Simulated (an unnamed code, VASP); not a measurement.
# NaNiO2 in two plane-wave programs, part 2 of 2

One calculation is typed for both programs; each brings its own data sets and cutoff. How far apart do they land?

VASP 6.6.1 and the unnamed code.

So far: The structure; VASP: relaxation of cell and atoms, PBEsol.

## 3. The unnamed code: relaxation of cell and atoms, PBEsol

Level of this step: the unnamed code beside VASP: Kohn-Sham DFT, plane waves, PBEsol (unnamed code).

The unnamed code runs on its default PAW (the set named soft_2) files.

The same cell, functional, mesh and smearing now go to the unnamed code, which takes its cutoff from its data sets.

File input.yaml:

```yaml
crystal:
  lattice:
    - [1.4725919176, 0.85020134, 5.1728483878]
    - [-1.4725919176, 0.85020134, 5.1728483878]
    - [0.0, -1.70040268, 5.1728483878]
  atoms:
    - { symbol: Na, position: [0.5, 0.5, 0.5], spin: 0.01 }
    - { symbol: Ni, position: [0.0, 0.0, 0.0], spin: 1.01 }
    - { symbol: O, position: [0.26896567, 0.26896567, 0.26896567], spin: -0.01 }
    - { symbol: O, position: [0.73103433, 0.73103433, 0.73103433], spin: -0.01 }
hamiltonian:
  xc: pbesol
  pseudopotentials: { kind: paw }
magnetization:
  spin_polarized: true
kpoints:
  mp_grid: { grid: [10, 10, 10] }
scf:
  occupations: { method: fermi_dirac, width: 0.05 }
relax:
  f_tol: 0.01
  max_steps: 60
  cell: { stress_tol: 0.05 }
output:
  forces: true
  stress: true
```

On the command line:

```sh
$ dft run input.yaml --threads 4 --pin off --max-ram 9216MiB --backend cpu --events-out ev --progress --plain --runs-dir out
```

Numbers of over 12 decimals in the logs are rounded to 6 here.

What it wrote:

```text
basis.fft_grid_basis auto: the FFT boxes are laid along the combinations [[1, 0, -1], [0, 1, -1], [0, 0, 1]] of the cell's own vectors, 2.945, 2.945 and 5.445 Å long. The dense box has 20×20×40 points. Along the cell's own vectors, as sized, it would have 40×40×40, 4.00 times as many. Of the 12 symmetry operations that the crystal satisfies within crystal.symmetry.tolerance (time reversal apart; of a slab, those that [...]
Engine: dft, aarch64-unknown-linux-gnu
Pseudopotentials: kind: paw
Pseudopotential: Na, paw, valence charge 9, recommended cutoff 420 eV (normal), Na.paw
Pseudopotential: Ni, paw, valence charge 18, recommended cutoff 420 eV (normal), Ni.paw
Pseudopotential: O, paw, valence charge 6, recommended cutoff 420 eV (normal), O.paw
Functional definition: PBEsol
  exchange = pbesol_x
  correlation = pbesol_c
Crystal: 4 atoms, lattice volume = 38.858 Å³
Basis set: ecut = 420 eV, 755 PW (Γ), FFT grids on a1−a3, a2−a3, a3, exchange–correlation on 40×40×80 points (8 copies of the dense FFT grid, shifted against one another)
Bands: 25, of which v1, the nominal top of the filled ones, is band 20 counted from 1 (19 counted from 0)
Symmetry: 12 space group operations
Space group: R-3m (ITA 166), of the structure as read, at distance tolerance 3.4e-5 Å
Magnetic group: BNS 166.97 (UNI 1327), of the structure as read, at distance tolerance 3.4e-5 Å
k-points: 116 of 1000
Non-local potential: Na, projectors of the file, l = 0: 3, l = 1: 2, l = 2: 1
Non-local potential: Ni, projectors of the file, l = 0: 3, l = 1: 2, l = 2: 3, l = 3: 1
Non-local potential: O, projectors of the file, l = 0: 2, l = 1: 2, l = 2: 1
PAW form: soft (Blöchl's): semilocal exchange-correlation on the pseudo side does not see the compensation charge
PAW frozen core: Na, regenerated for the run's functional, and the local potential with it (the file was generated under x = pbe(κ = 0.804, μ = 0.219515), c = pbe(β = 0.066725))
PAW frozen core: Ni, regenerated for the run's functional, and the local potential with it (the file was generated under x = pbe(κ = 0.804, μ = 0.219515), c = pbe(β = 0.066725))
PAW frozen core: O, regenerated for the run's functional, and the local potential with it (the file was generated under x = pbe(κ = 0.804, μ = 0.219515), c = pbe(β = 0.066725))
PAW one-centre angular grid: Na, 110 points (default); XC on 64 Gauss nodes
PAW one-centre angular grid: Ni, 590 points (default); XC on 64 Gauss nodes
PAW one-centre angular grid: O, 110 points (default); XC on 64 Gauss nodes
Initial density: superposition of atomic densities (chi_scale 0.1, normalization cell, long waves kept (reshape's long-wave potential 0.11 eV rms))
Starting moments: Σ|m| = 1.04 μB on 4 of 4 sites
Initial wavefunctions: pseudopotential atomic-orbital guess
Functional: x = pbesol(κ = 0.804, μ = 0.123457), c = pbesol(β = 0.046)
SCF iter   1: F=—  HF=-8401.014262 eV  |F-HF|=—  |Δ(HF+E_count)|=         —  Δρ=1.11e-1 (↑8.16e-2 ↓1.11e-1)  dr2=1.01e1  dr2_m=1.37e-1  M=0.934 μB ∫|m|=0.938 μB  β_m=0.30  ethr=3.10e-3  ⟨swp⟩=5.4  Hψ=22660  notcnv=0
Mixer restart at iter 1: flushing history
preconditioner: auto → Kerker (q_TF=auto, 2.730 Å⁻¹)  [metal: Δε(μ)=0.003 eV  Ē_g=16.905 eV  σ=0.050 eV  W_gap=0.01  n_scr=16 (ndim 8)  ℏωp=32.1 eV  f_vac=0.000  D(μ)=1.92/eV (n_scr^D=22)]
spin=Collinear: Kerker preconditioning applied to the charge; magnetization (m = ρ↑ − ρ↓) channel mixes plain (no charge-response kernel on spin).
SCF iter   2: F=—  HF=-8400.327407 eV  |F-HF|=—  |Δ(HF+E_count)|=   6.87e-1  Δρ=5.13e-2 (↑3.21e-2 ↓5.13e-2)  dr2=2.08e0  dr2_m=6.43e-2  M=0.974 μB ∫|m|=0.980 μB  β_m=0.38  ethr=3.10e-3  ⟨swp⟩=3.0  Hψ=14077  notcnv=0  defer=18
SCF iter   3: F=—  HF=-8401.018670 eV  |F-HF|=—  |Δ(HF+E_count)|=   6.91e-1  Δρ=2.43e-2 (↑1.66e-2 ↓2.43e-2)  dr2=5.18e-1  dr2_m=2.25e-2  M=0.997 μB ∫|m|=1.008 μB  β_m=0.52  ethr=3.10e-3  ⟨swp⟩=2.4  Hψ=9667  notcnv=0  defer=17
SCF iter   4: F=—  HF=-8401.907657 eV  |F-HF|=—  |Δ(HF+E_count)|=   8.89e-1  Δρ=1.34e-2 (↑1.34e-2 ↓1.27e-2)  dr2=2.43e-1  dr2_m=1.89e-3  M=1.000 μB ∫|m|=1.018 μB  β_m=0.71  ethr=1.33e-3  ⟨swp⟩=2.4  Hψ=8585  notcnv=0  defer=17
SCF iter   5: F=—  HF=-8402.042202 eV  |F-HF|=—  |Δ(HF+E_count)|=         —  Δρ=5.25e-3 (↑3.90e-3 ↓5.25e-3)  dr2=4.77e-2  dr2_m=3.11e-4  M=1.000 μB ∫|m|=1.023 μB  β_m=0.71  ethr=6.24e-4  ⟨swp⟩=2.3  Hψ=10447  notcnv=0  defer=9
Mixer restart at iter 5: flushing history
SCF iter   6: F=—  HF=-8402.036988 eV  |F-HF|=—  |Δ(HF+E_count)|=   5.21e-3  Δρ=4.14e-3 (↑3.90e-3 ↓4.14e-3)  dr2=1.69e-2  dr2_m=7.05e-5  M=1.000 μB ∫|m|=1.023 μB  β_m=0.65  ethr=1.22e-4  ⟨swp⟩=2.2  Hψ=8804  notcnv=0  defer=9
SCF iter   7: F=—  HF=-8402.035743 eV  |F-HF|=—  |Δ(HF+E_count)|=   1.24e-3  Δρ=1.87e-3 (↑1.87e-3 ↓1.82e-3)  dr2=1.04e-2  dr2_m=1.16e-5  M=1.000 μB ∫|m|=1.023 μB  β_m=0.65  ethr=4.34e-5  ⟨swp⟩=2.0  Hψ=12442  notcnv=0  defer=9
SCF iter   8: F=—  HF=-8402.034151 eV  |F-HF|=—  |Δ(HF+E_count)|=   1.59e-3  Δρ=1.25e-3 (↑7.67e-4 ↓1.25e-3)  dr2=2.11e-3  dr2_m=4.39e-5  M=1.000 μB ∫|m|=1.024 μB  β_m=0.83  ethr=2.67e-5  ⟨swp⟩=2.0  Hψ=7801  notcnv=0  defer=9
SCF iter   9: F=—  HF=-8402.033840 eV  |F-HF|=—  |Δ(HF+E_count)|=   3.11e-4  Δρ=4.28e-4 (↑3.57e-4 ↓4.28e-4)  dr2=4.74e-4  dr2_m=1.24e-6  M=1.000 μB ∫|m|=1.024 μB  β_m=0.89  ethr=5.41e-6  ⟨swp⟩=2.1  Hψ=7932  notcnv=0  defer=9
SCF iter  10: F=—  HF=-8402.033784 eV  |F-HF|=—  |Δ(HF+E_count)|=   5.60e-5  Δρ=4.54e-4 (↑3.09e-4 ↓4.54e-4)  dr2=2.30e-4  dr2_m=2.35e-6  M=1.000 μB ∫|m|=1.024 μB  β_m=0.94  ethr=1.22e-6  ⟨swp⟩=2.3  Hψ=8060  notcnv=0  defer=9
SCF iter  11: F=—  HF=-8402.033741 eV  |F-HF|=—  |Δ(HF+E_count)|=   4.29e-5  Δρ=4.78e-5 (↑4.78e-5 ↓4.53e-5)  dr2=8.83e-6  dr2_m=2.52e-8  M=1.000 μB ∫|m|=1.024 μB  β_m=0.97  ethr=5.90e-7  ⟨swp⟩=2.0  Hψ=6640  notcnv=0  defer=9
SCF iter  12: F=—  HF=-8402.033756 eV  |F-HF|=—  |Δ(HF+E_count)|=   1.56e-5  Δρ=3.55e-5 (↑1.84e-5 ↓3.55e-5)  dr2=1.22e-6  dr2_m=3.26e-8  M=1.000 μB ∫|m|=1.024 μB  β_m=0.99  ethr=2.26e-8  ⟨swp⟩=2.0  Hψ=7689  notcnv=0  defer=9
SCF iter  13: F=—  HF=-8402.033756 eV  |F-HF|=—  |Δ(HF+E_count)|=   1.09e-7  Δρ=8.58e-6 (↑5.35e-6 ↓8.58e-6)  dr2=5.96e-8  dr2_m=1.38e-9  M=1.000 μB ∫|m|=1.024 μB  β_m=0.95  ethr=3.13e-9  ⟨swp⟩=2.7  Hψ=8816  notcnv=0  defer=9
SCF iter  14: F=-8402.033756 eV  HF=-8402.033756 eV  |F-HF|=5.38e-9  |Δ(HF+E_count)|=  6.15e-10  Δρ=3.02e-6 (↑2.23e-6 ↓3.02e-6)  dr2=8.75e-9  dr2_m=9.09e-11  M=1.000 μB ∫|m|=1.024 μB  ethr=1.53e-10  ⟨swp⟩=2.0  Hψ=18220  notcnv=0
SCF 1 converged in 14 iterations: F = -8402.033756 eV  dr2 = 8.75e-9
  greatest PAW one-centre occupation: 1.001 electrons in one spin orbital (limit 2), on the Ni atom at site 1 (counted from 0), in its partial waves of l = 1
relax step   1: F+E_penalty+E_count = -8402.03375639 eV  Δ(F+E_penalty+E_count) = +0.000e0 eV  max|allowed force component| = 3.149e-1 eV/Å  Δτ_max = 0.0000 Å  P = -1.159 GPa  Ω = 38.858 Å³  (14 SCF iters, dr2 threshold 1.00e-7 eV, accepted)
[...]
relax step   2: F+E_penalty+E_count = -8402.03878515 eV  Δ(F+E_penalty+E_count) = -5.029e-3 eV  max|allowed force component| = 1.602e-1 eV/Å  Δτ_max = 0.0098 Å  P = -0.653 GPa  Ω = 38.853 Å³  energy of the carried Pulay correction = +2.571e-5 eV  (7 SCF iters, dr2 threshold 4.00e-7 eV, accepted)
[...]
relax step   3: F+E_penalty+E_count = -8402.04052724 eV  Δ(F+E_penalty+E_count) = -1.742e-3 eV  max|allowed force component| = 9.003e-4 eV/Å  Δτ_max = 0.0099 Å  P = +0.056 GPa  Ω = 38.826 Å³  energy of the carried Pulay correction = +1.440e-4 eV  (8 SCF iters, dr2 threshold 4.00e-7 eV, accepted)
[...]
relax step   4: F+E_penalty+E_count = -8402.04046646 eV  Δ(F+E_penalty+E_count) = +6.078e-5 eV  max|allowed force component| = 6.118e-6 eV/Å  Δτ_max = 0.0001 Å  P = -0.003 GPa  Ω = 38.840 Å³  energy of the carried Pulay correction = +8.048e-5 eV  (7 SCF iters, dr2 threshold 1.13e-8 eV, accepted)
[...]
relax step   5: F+E_penalty+E_count = -8402.04036790 eV  Δ(F+E_penalty+E_count) = +9.855e-5 eV  max|allowed force component| = 1.102e-4 eV/Å  Δτ_max = 0.0000 Å  P = -0.003 GPa  Ω = 38.840 Å³  stress off target by 9.33e-3 GPa  SCF on the basis re-selected at this cell (its energy is not comparable with the rows above)  (7 SCF iters)
basis re-selected at this cell: Δ(F+E_penalty+E_count) = +9.855e-5 eV, ΔP = -0.001 GPa vs the last step (what re-selecting the basis moved, of the pressure what is left beyond the Pulay correction that the steps carried, after the strain that the cell walked since its last selection, with what the two solves' SCF thresholds leave and, on support functions, any second-order correction that the steps lacked; it is no m [...]
SCF converged after 7 iterations
Magnetization: 1.0000 μB (20.0000 up, 19.0000 down)
Absolute magnetization: 1.0226 μB (∫|ρ↑−ρ↓|, with the PAW one-centre terms)
Spin contamination: 0.0139 ħ² per cell (⟨S²⟩ above its minimum at these occupations)
Per-site moments (μB) at R_I (Å): [(0.00748208, 0.964352), (0.739237, 0.809612), (0.101211, 0.809612), (0.101211, 0.809612)]
Free energy (F): -8402.040368 eV
Harris-Foulkes:  -8402.040368 eV  (|F-HF|=1.09e-11)
Internal energy: -8402.021102 eV  (E = F + TS)
E sigma→0 (E₀):  -8402.030735 eV
Entropy (-TS):   -0.019265 eV (-4.816 meV/atom)
Fermi energy:    10.257096 eV
--- Per-component energies (eV) ---
  E_band       = -572.552932
  E_kinetic    = 747.789757
  E_local      = -6242.142172  (includes V_loc(G=0)·N_el)
  E_nonlocal   = 847.454764
  E_hartree    = 2521.666618
  E_xc         = -268.311298
  E_vxc        = -345.696319  (∫ρ·V_xc dr)
  E_paw        = -2147.587576  (= ΣΔE_a)
  E_vpaw       = -623.297887  (= ΣTr[D̂ρ^β])
  E_aug_tail   = 0.005411  (compensation charges beyond the density's cutoff)
  E_ewald      = -3861.219164
  E_core_change = 0.322558  (= ΣΔE_core)
  E_smearing   = -0.019265  (= −TS)
  E_closure    = -0.000000  (closes the sum)
  Σ components = -8402.040368   (vs F -8402.040368, Δ=0.00e0)
--- Forces (eV/Å), atoms counted from 1 ---
  atom   1  Na     0.00000000     0.00000000     0.00000000
  atom   2  Ni     0.00000000     0.00000000     0.00000000
  atom   3  O      0.00000000    -0.00000000    -0.00011022
  atom   4  O     -0.00000000     0.00000000     0.00011022
  max |Σ_I F_I| component: 4.07e-20 eV/Å
--- Stress (GPa, compression-positive) ---
       -0.009329       0.000000      -0.000000
        0.000000      -0.009329       0.000000
       -0.000000      -0.000000       0.008438
  P = ⅓ Tr σ = -0.0034 GPa (-0.034 kbar)
--- Relaxed structure (4 steps of the walk, 4 accepted, 1 SCFs on fresh bases) ---
  F+E_penalty+E_count = -8402.04036790 eV   max|allowed force component| = 1.102e-4 eV/Å   (the final SCF, on the basis selected at the relaxed cell)
  cell:  # Å, volume = 38.8401 Å³
    - [1.474881, 0.851523, 5.154376]
    - [-1.474881, 0.851523, 5.154376]
    - [0, -1.703046, 5.154376]
  atoms:
    - { symbol: Na, position: [0.5, 0.5, 0.500000] }
    - { symbol: Ni, position: [0, 0, 0] }
    - { symbol: O, position: [0.270241, 0.270241, 0.270241] }
    - { symbol: O, position: [0.729759, 0.729759, 0.729759] }
```

Wall time 19 s (4 threads of Arm Neoverse V1, shared host); peak memory 0.49 GiB; 73 s of CPU time.

## 4. Differences

Known differences besides the PAW data sets themselves: both relaxations stop at a tolerance, which leaves soft axes loose, and VASP keeps its plane-wave basis; the data sets hold 39 valence electrons in the unnamed code (default PAW (the set named soft_2) files) and 29 in VASP; the cutoff is 420 eV in the unnamed code and 560 eV in VASP; the unnamed code makes its cores anew for this functional, VASP keeps those of its PBE data sets; the unnamed code adds a Pulay correction to the stress that steers its cell, VASP none; site moments are counted in spheres of each program's own size. Total energies have different zeros and are not compared.

Both answers:

```csv
quantity,unnamed code,VASP,difference
volume (Å³),38.84,38.89,-0.12 %
"edge a after relaxation, in the typed setting (Å)",5.428,5.433,-0.08 %
total moment (μB),1.00,1.00,0.00
moment on Ni2 (μB),0.74,0.72,+0.01
moment on O3 (μB),0.10,0.10,0.00
moment on O4 (μB),0.10,0.10,0.00
```

The walks stopped with 0.00 GPa left in the unnamed code and 0.06 GPa in VASP; each walk ends within a tolerance, so the volume difference is uncertain by about these residues over the bulk modulus, most in soft cells.

## 5. VASP: relaxation of cell and atoms, r2SCAN with rVV10

The relaxed volume is the usual yardstick between codes: its relative difference is about their pressure difference at one cell divided by the bulk modulus.

File INCAR:

```
SYSTEM = NaNiO2
PREC = Accurate
ENCUT = 560
EDIFF = 1E-06
NELM = 100
ISMEAR = -1
SIGMA = 0.05
LREAL = .FALSE.
ALGO = Normal
METAGGA = R2SCAN
LUSE_VDW = .TRUE.
IVDW_NL = 2
BPARAM = 11.95
CPARAM = 0.0093
LASPH = .TRUE.
NBANDS = 23
ISPIN = 2
MAGMOM = 0.01 1.01 -0.01 -0.01
LMAXMIX = 4
LORBIT = 11
LWAVE = .FALSE.
LCHARG = .FALSE.
KPAR = 8
IBRION = 2
NSW = 60
ISIF = 3
EDIFFG = -0.01
```

File POSCAR:

```
NaNiO2
1.0
    1.4725919176      0.8502013400      5.1728483878
   -1.4725919176      0.8502013400      5.1728483878
    0.0000000000     -1.7004026800      5.1728483878
Na Ni O
1 1 2
Direct
    0.5000000000      0.5000000000      0.5000000000
    0.0000000000      0.0000000000      0.0000000000
    0.2689656700      0.2689656700      0.2689656700
    0.7310343300      0.7310343300      0.7310343300
```

File KPOINTS:

```
Automatic mesh
0
Gamma
10 10 10
0 0 0
```

Potentials, in the order of the species: Na_pv, Ni and O (PBE family, release 64).

On the command line:

```sh
$ mpirun -np 8 vasp_std
```

What it wrote:

```text
[banner, memory and clock lines left out]
running    8 mpi-ranks, on    1 nodes
[...]
[... a notice as in an earlier step ...]

|                                                                             |
|               ----> ADVICE to this user running VASP <----                  |
|                                                                             |
|     You have switched on vdW-DFT.                                           |
|     This routine was written and supplied by Jiri Klimes. We recommend      |
|     that you carefully read and cite the following publications:            |
|       J. Klimes, D.R. Bowler, A. Michelides                                 |
|          J. Phys.: Cond Matt. 22 022201 (2010)                              |
|       J. Klimes, D.R. Bowler, A. Michelides                                 |
|          Phys. Rev. B. 83, 195131 (2011)                                    |
|     and references therein.                                                 |
[...]
Total rVV10 correction in eV:      0.8358510    30.8706188
Total rVV10 correction in eV:      0.8358510    30.8706188
Total rVV10 correction in eV:      0.8358510    30.8706188
DAV:   5    -0.321975079732E+02    0.15703E-06   -0.60711E-07  5959   0.951E-03
Total rVV10 correction in eV:      0.8358521    30.8706188
Total rVV10 correction in eV:      0.8358521    30.8706188
Total rVV10 correction in eV:      0.8358521    30.8706188
Total rVV10 correction in eV:      0.8358521    30.8706188
Total rVV10 correction in eV:      0.8358521    30.8706188
Total rVV10 correction in eV:      0.8358521    30.8706188
Total rVV10 correction in eV:      0.8358521    30.8706188
Total rVV10 correction in eV:      0.8358521    30.8706188
Total rVV10 correction in eV:      0.8358505    30.8706188
Total rVV10 correction in eV:      0.8358505    30.8706188
Total rVV10 correction in eV:      0.8358505    30.8706188
Total rVV10 correction in eV:      0.8358505    30.8706188
Total rVV10 correction in eV:      0.8358505    30.8706188
Total rVV10 correction in eV:      0.8358505    30.8706188
Total rVV10 correction in eV:      0.8358505    30.8706188
Total rVV10 correction in eV:      0.8358505    30.8706188
   9 F= -.32197508E+02 E0= -.32188518E+02  d E =-.528509E-03  mag=     1.0000
[...]
reached required accuracy - stopping structural energy minimisation
```

Parts of OUTCAR (step 5):

```text
  Total        0.0209781      0.0209781     -0.0195313      0.0000000      0.0000000      0.0000000
  in kB        0.8754245      0.8754245     -0.8150506      0.0000000      0.0000000      0.0000000
  external PRESSURE =       0.3119328 kB  Pullay stress =       0.0000000 kB

 POSITION                                       TOTAL-FORCE (eV/Angst)
 -----------------------------------------------------------------------------------
      0.00000      0.00000      7.72784         0.000000      0.000000      0.000000
     -0.00000      0.00000      0.00000        -0.000000      0.000000      0.000000
      0.00000      0.00000      4.15114        -0.000000      0.000000     -0.003839
      0.00000      0.00000     11.30455        -0.000000     -0.000000      0.003839
 -----------------------------------------------------------------------------------
    total drift:                               -0.000000     -0.000000      0.000000

  FREE ENERGIE OF THE ION-ELECTRON SYSTEM (eV)
  ---------------------------------------------------
  free  energy   TOTEN  =       -32.1975079732 eV

  energy  without entropy=      -32.1795276198  energy(sigma->0) =      -32.18851780

 magnetization (x)
# of ion       s       p       d       tot
------------------------------------------
    1        0.004   0.003   0.000   0.008
    2        0.003   0.004   0.933   0.941
    3        0.012   0.001   0.000   0.013
    4        0.012   0.001   0.000   0.013
--------------------------------------------------
tot          0.031   0.010   0.933   0.975

[... 2 parts as in an earlier step ...]

[... 2 further parts left out ...]
[key lines of the parts left out:]
E-fermi :   4.7651
```

## 6. The unnamed code: relaxation of cell and atoms, r2SCAN with rVV10

The same cell, functional, mesh and smearing now go to the unnamed code, which takes its cutoff from its data sets.

input.yaml: that of step 3 with these lines changed.

```diff
@@ -11,4 +11,5 @@
 hamiltonian:
-  xc: pbesol
+  xc: r2scan
   pseudopotentials: { kind: paw }
+  dispersion: rvv10
 magnetization:
```

On the command line:

```sh
$ dft run input.yaml --threads 4 --pin off --max-ram 9216MiB --backend cpu --events-out ev --progress --plain --runs-dir out
```

What it wrote:

```text
[...]
Crystal: 4 atoms, lattice volume = 38.858 Å³
Basis set: ecut = 500 eV, 1003 PW (Γ), FFT grids on a1−a3, a2−a3, a3, exchange–correlation on 100×100×180 points (64 copies of the dense FFT grid, shifted against one another)
Bands: 25, of which v1, the nominal top of the filled ones, is band 20 counted from 1 (19 counted from 0)
[...]
cell:  # Å, volume = 38.5049 Å³
    - [1.467096, 0.847028, 5.164272]
    - [-1.467096, 0.847028, 5.164272]
    - [0, -1.694056, 5.164272]
  atoms:
    - { symbol: Na, position: [0.500000, 0.500000, 0.500000] }
    - { symbol: Ni, position: [0, 0, 0] }
    - { symbol: O, position: [0.268893, 0.268893, 0.268893] }
    - { symbol: O, position: [0.731107, 0.731107, 0.731107] }
[key lines of the parts left out:]
SCF converged after 12 iterations
Magnetization: 1.0000 μB (20.0000 up, 19.0000 down)
Free energy (F): -8469.469757 eV
Fermi energy:    9.866569 eV
P = ⅓ Tr σ = 0.0041 GPa (0.041 kbar)
```

Run time: 49 s. Hardware: 4 threads; peak memory 0.69 GiB.

## 7. Differences

What differs besides the data sets and the points named for the pairs above, as far as they apply: VASP keeps PBE cores, the unnamed code makes them for the functional; the cutoff is 500 eV in the unnamed code and 560 eV in VASP. Total energies have different zeros and are not compared.

The two programs side by side:

```csv
quantity,unnamed code,VASP,difference
volume (Å³),38.50,38.39,+0.29 %
"edge a after relaxation, in the typed setting (Å)",5.435,5.423,+0.22 %
total moment (μB),1.00,1.00,0.00
moment on Ni2 (μB),0.94,0.94,0.00
```

The walks stopped with 0.00 GPa left in the unnamed code and 0.03 GPa in VASP; each walk ends within a tolerance, so the volume difference is uncertain by about these residues over the bulk modulus, most in soft cells.

## 8. Summary of results

```json
{
 "difference in volume (relaxation of cell and atoms, PBEsol)": "-0.12 %",
 "difference in volume (relaxation of cell and atoms, r2SCAN with rVV10)": "0.29 %"
}
```

In words: The difference in volume is 0.29 % (relaxation of cell and atoms, r2SCAN with rVV10), within the 1.2 % picked in this series as the mark of a large difference, as far as the stopping tolerances let one tell. Differences of this kind measure data sets and numerical settings, not the functional's error against experiment.

[Lines on the potential files, build, host, timing and source positions are cut from VASP's logs without a mark.]

[Logs are printed without paths, hosts, clocks, repeated set-up lines and the standing remarks that a program may print on its own settings, such as how far it seeks lower states.]

[Hosts, paths, dates, database ids (printed as entryN), source tags and the programs' standing remarks are cut or masked in the printed files.]
